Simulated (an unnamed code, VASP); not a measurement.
# Cross-check of ZrSe2 between VASP and the unnamed code, part 3 of 3

Aim: how closely do two programs agree when they are given the same cell, functional and k mesh?

VASP 6.6.1 and the unnamed code.

So far. Step 4 (Side by side): The forces differ by 7.6 meV/Å r.m.s., which is 10.0 % of the r.m.s. force of 0.08 eV/Å (both taken over all components). Among the levels compared at these points, filled levels agree within 13 meV and empty ones within 14 meV.

## 6. VASP: band structure, HSE03

Level of this step: HSE03; plane waves and PAW (Zr_sv, Se) (VASP).

The same cell, functional, mesh and smearing now go to VASP, with its own data sets and cutoff.

The run reads the wave functions of an earlier VASP run, which isn't shown here.

Input file INCAR:

```
SYSTEM = ZrSe2
PREC = Accurate
ENCUT = 400
EDIFF = 1E-06
NELM = 100
ISMEAR = 0
SIGMA = 0.02
LREAL = .FALSE.
ALGO = Normal
LHFCALC = .TRUE.
AEXX = 0.25
GGA = PE
HFSCREEN = 0.3
LASPH = .TRUE.
NBANDS = 18
PRECFOCK = Fast
LORBIT = 11
LWAVE = .FALSE.
LCHARG = .FALSE.
KPAR = 4
```

Input file POSCAR:

```
ZrSe2
1.0
    3.8111525102      0.0000000000      0.0000000000
   -1.9055762551      3.3005548915      0.0000000000
    0.0000000000      0.0000000000      6.3999068900
Zr Se
1 2
Direct
    0.0000000000      0.0000000000      0.0000000000
    0.6666666700      0.3333333300      0.7558824100
    0.3333333300      0.6666666700      0.2441175900
```

Input file KPOINTS:

```
Automatic mesh
0
Gamma
4 4 2
0 0 0
```

Input file KPOINTS_OPT:

```
Line mode
6
Line-mode
Reciprocal
  0.00000000   0.00000000   0.00000000 GAMMA
  0.50000000   0.00000000   0.00000000 M

  0.50000000   0.00000000   0.00000000 M
  0.33333333   0.33333333   0.00000000 K

  0.33333333   0.33333333   0.00000000 K
  0.00000000   0.00000000   0.00000000 GAMMA

  0.00000000   0.00000000   0.00000000 GAMMA
  0.00000000   0.00000000   0.50000000 A

  0.00000000   0.00000000   0.50000000 A
  0.50000000   0.00000000   0.50000000 L

  0.50000000   0.00000000   0.50000000 L
  0.33333333   0.33333333   0.50000000 H

  0.33333333   0.33333333   0.50000000 H
  0.00000000   0.00000000   0.50000000 A

  0.50000000   0.00000000   0.50000000 L
  0.50000000   0.00000000   0.00000000 M

  0.33333333   0.33333333   0.00000000 K
  0.33333333   0.33333333   0.50000000 H
```

The projector-augmented-wave data sets are Zr_sv and Se (PBE family, release 64).

Started as:

```sh
$ mpirun -np 4 vasp_std
```

Numbers of over 12 decimals in the logs are rounded to 6 here.

Output:

```text
[... set-up lines as in an earlier step ...]
 entering main loop
       N       E                     dE             d eps       ncg     rms          rms(c)
DAV:   1    -0.225799621050E+02   -0.22580E+02   -0.10152E+00   304   0.597E+00    0.287E+00
DAV:   2    -0.225422267127E+02    0.37735E-01   -0.93059E-02   306   0.220E+00    0.172E+00
DAV:   3    -0.225434327594E+02   -0.12060E-02   -0.29278E-02   348   0.910E-01    0.104E+00
DAV:   4    -0.225427614874E+02    0.67127E-03   -0.23766E-03   368   0.320E-01    0.571E-01
DAV:   5    -0.225424633186E+02    0.29817E-03   -0.13937E-03   310   0.184E-01    0.288E-01
DAV:   6    -0.225424524091E+02    0.10909E-04   -0.17479E-04   336   0.725E-02    0.150E-01
DAV:   7    -0.225424313864E+02    0.21023E-04   -0.32101E-05   324   0.347E-02    0.841E-02
DAV:   8    -0.225424296403E+02    0.17461E-05   -0.75767E-06   356   0.184E-02    0.443E-02
DAV:   9    -0.225424291800E+02    0.46036E-06   -0.12560E-06   192   0.942E-03
   1 F= -.22542429E+02 E0= -.22542429E+02  d E =-.159404E-57
 Start KPOINTS_OPT (optional k-point list driver)
k-point batch [1-8\54]
       N       E                     dE             ncg
DAV:   1    -0.763022478328E+03   -0.42523E+04      288
DAV:   2    -0.213809857976E+04   -0.13751E+04      368
DAV:   3    -0.226140754964E+04   -0.12331E+03      500
DAV:   4    -0.226554010122E+04   -0.41326E+01      382
DAV:   5    -0.226567154842E+04   -0.13145E+00      448
DAV:   6    -0.226567599135E+04   -0.44429E-02      446
DAV:   7    -0.226567609423E+04   -0.10289E-03      458
DAV:   8    -0.226567609675E+04   -0.25192E-05      312
DAV:   9    -0.226567609683E+04   -0.74423E-07      320
[...]
k-point batch [49-54\54]
       N       E                     dE             ncg
DAV:   1     0.715789567472E+03   -0.52978E+04      224
DAV:   2    -0.260090185319E+03   -0.97588E+03      252
DAV:   3    -0.331968538583E+03   -0.71878E+02      348
DAV:   4    -0.334429412368E+03   -0.24609E+01      288
DAV:   5    -0.334501690224E+03   -0.72278E-01      310
DAV:   6    -0.334504182012E+03   -0.24918E-02      326
DAV:   7    -0.334504229383E+03   -0.47371E-04      310
DAV:   8    -0.334504230198E+03   -0.81495E-06      240
```

Parts of OUTCAR (step 6):

```text
 POSITION                                       TOTAL-FORCE (eV/Angst)
 -----------------------------------------------------------------------------------
      0.00000      0.00000      0.00000        -0.000000      0.000000      0.000000
      1.90558      1.10018      4.83758        -0.000000     -0.000000      0.143066
     -0.00000      2.20037      1.56233         0.000000      0.000000     -0.143066
 -----------------------------------------------------------------------------------
    total drift:                                0.000001      0.000000      0.000000

  FREE ENERGIE OF THE ION-ELECTRON SYSTEM (eV)
  ---------------------------------------------------
  free  energy   TOTEN  =       -22.5424291800 eV

  energy  without entropy=      -22.5424291800  energy(sigma->0) =      -22.54242918

[... 2 parts as in an earlier step ...]

[... 1 further part left out ...]
[key lines of the parts left out:]
E-fermi :   3.6435
```

## 7. Differences

Compared:

```
                     quantity  unnamed  VASP  difference
gap over the path points (eV)   0.938  0.951      -0.012
```

Forces (eV/Å; atoms numbered as in POSCAR):

```
atom       unnamed x, y, z          VASP x, y, z
 Zr1   0.000, 0.000, 0.000   0.000, 0.000, 0.000
 Se2   0.000, 0.000, 0.127   0.000, 0.000, 0.143
 Se3  0.000, 0.000, -0.127  0.000, 0.000, -0.143
```

Levels at points of the path, from each program's valence-band top (eV; 4 filled, then empty):

```
k (reciprocal lattice)                                 unnamed                                    VASP
     0.000 0.000 0.000    -2.84 -0.11 0.00 0.00 1.69 1.69 2.25    -2.84 -0.10 0.00 0.00 1.70 1.70 2.26
     0.400 0.000 0.000  -2.98 -2.62 -1.73 -1.34 1.18 3.20 3.58  -2.96 -2.61 -1.72 -1.34 1.19 3.21 3.58
     0.400 0.200 0.000  -2.81 -2.54 -2.49 -1.86 2.13 3.25 3.34  -2.81 -2.53 -2.48 -1.86 2.13 3.26 3.35
     0.200 0.200 0.000  -3.35 -2.57 -2.19 -1.04 2.02 2.78 3.53  -3.34 -2.56 -2.18 -1.04 2.03 2.78 3.54
     0.000 0.000 0.100  -2.84 -0.29 -0.01 -0.01 1.69 1.69 2.32  -2.83 -0.29 -0.01 -0.01 1.70 1.70 2.33
     0.000 0.000 0.500  -2.81 -1.95 -0.12 -0.12 1.67 1.67 2.63  -2.80 -1.94 -0.12 -0.12 1.68 1.68 2.64
     0.400 0.000 0.500  -2.73 -2.48 -1.20 -1.15 1.04 3.23 3.53  -2.73 -2.47 -1.19 -1.15 1.05 3.24 3.54
     0.500 0.000 0.500  -2.78 -2.65 -1.13 -1.12 0.94 3.28 3.63  -2.77 -2.64 -1.13 -1.12 0.95 3.29 3.64
     0.400 0.200 0.500  -2.79 -2.65 -2.20 -1.60 1.88 3.22 3.22  -2.78 -2.64 -2.19 -1.59 1.89 3.23 3.23
     0.200 0.200 0.500  -2.62 -2.24 -2.19 -1.17 2.18 2.35 3.52  -2.61 -2.23 -2.19 -1.16 2.19 2.35 3.53
```

The forces differ by 7.8 meV/Å r.m.s., which is 11.6 % of the r.m.s. force of 0.07 eV/Å (both taken over all components). Among the levels compared at these points, filled levels agree within 12 meV and empty ones within 12 meV.

## 8. Summary of results

| Property | Result |
| --- | --- |
| difference in gap over the path points (band structure, HSE06) | -0.014 eV |
| r.m.s. force difference (band structure, HSE06) | 7.6 meV/Å |
| difference in gap over the path points (band structure, HSE03) | -0.012 eV |
| r.m.s. force difference (band structure, HSE03) | 7.8 meV/Å |

What this shows: The r.m.s. force difference is 7.8 meV/Å (band structure, HSE03), within the 12 meV/Å picked in this series as the mark of a large difference. Such differences can come from data sets, numerical settings and the points named under the comparisons, not from the functional's error against experiment.

[Lines on the potential files, build, host, timing and source positions are cut from VASP's logs without a mark.]

[Logs are printed without paths, hosts, clocks, repeated set-up lines and the standing remarks that a program may print on its own settings, such as how far it seeks lower states.]

[Hosts, paths, dates, database ids (printed as entryN), source tags and the programs' standing remarks are cut or masked in the printed files.]
